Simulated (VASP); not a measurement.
Here is a VASP 6.6.1 calculation.

The input INCAR:

```
  PREC = Accurate
  ENCUT = 520
  EDIFF = 1E-7
  ISMEAR = -1
  SIGMA = 0.05
  LREAL = False
  LASPH = True
  NELM = 80
  ALGO = Normal
  ISIF = 2
  LWAVE = False
  LCHARG = False
  GGA = PE
  NBANDS = 43
```

File KPOINTS:

```
Automatic mesh
0
Gamma
  6 6 3
```

POSCAR

```
BaCuSeO
1.0
    4.3096570000      0.0000000000      0.0000000000
    0.0000000000      4.3096570000      0.0000000000
    0.0000000000      0.0000000000      9.7815630000
Ba Se Cu O
2 2 2 2
Direct
    0.4982950000      0.0004530000      0.3580470000
    0.0004250000      0.4993410000      0.6395950000
    0.0046400000      0.5000830000      0.1310220000
    0.5081200000     -0.0028110000      0.8750930000
   -0.0062570000     -0.0038600000     -0.0042790000
    0.4951580000      0.4968470000      0.0019710000
    0.0011170000      0.0151020000      0.4993940000
    0.4905850000      0.5075080000      0.4979440000
```

Potentials or basis: VASP PAW PBE potentials, release 64 (Ba_sv, Se, Cu, O).

Run with:

```sh
$ cat potpaw_PBE.64/Ba_sv/POTCAR potpaw_PBE.64/Se/POTCAR potpaw_PBE.64/Cu/POTCAR potpaw_PBE.64/O/POTCAR > POTCAR
$ mpirun -np 1 vasp_std > vasp.out
```

**Question.** Estimate the pressure.

**Answer.** 0.1 GPa.

**Question.** Estimate the band gap on the k mesh.

**Answer.** None (metal or under the smearing width).

**Question.** What does it give for the largest force?

**Answer.** 0.347 eV/Å.

Stress tensor (GPa, compression positive):
```
 0.07  0.00 -0.04
 0.00 -0.01  0.07
-0.04  0.07  0.14
```

Caveat: the run has no spin polarisation; semilocal functionals often make such compounds metallic where correlation or magnetic order opens a gap, which also shifts bond lengths. Spin-orbit coupling is left out, which matters for the levels of Ba.

The PBE single point behind this (8 atoms in its input) took 16 min on one MPI rank of Intel Xeon Platinum 8175M (Skylake/Cascade Lake). The host was shared with other jobs, which can slow a run.
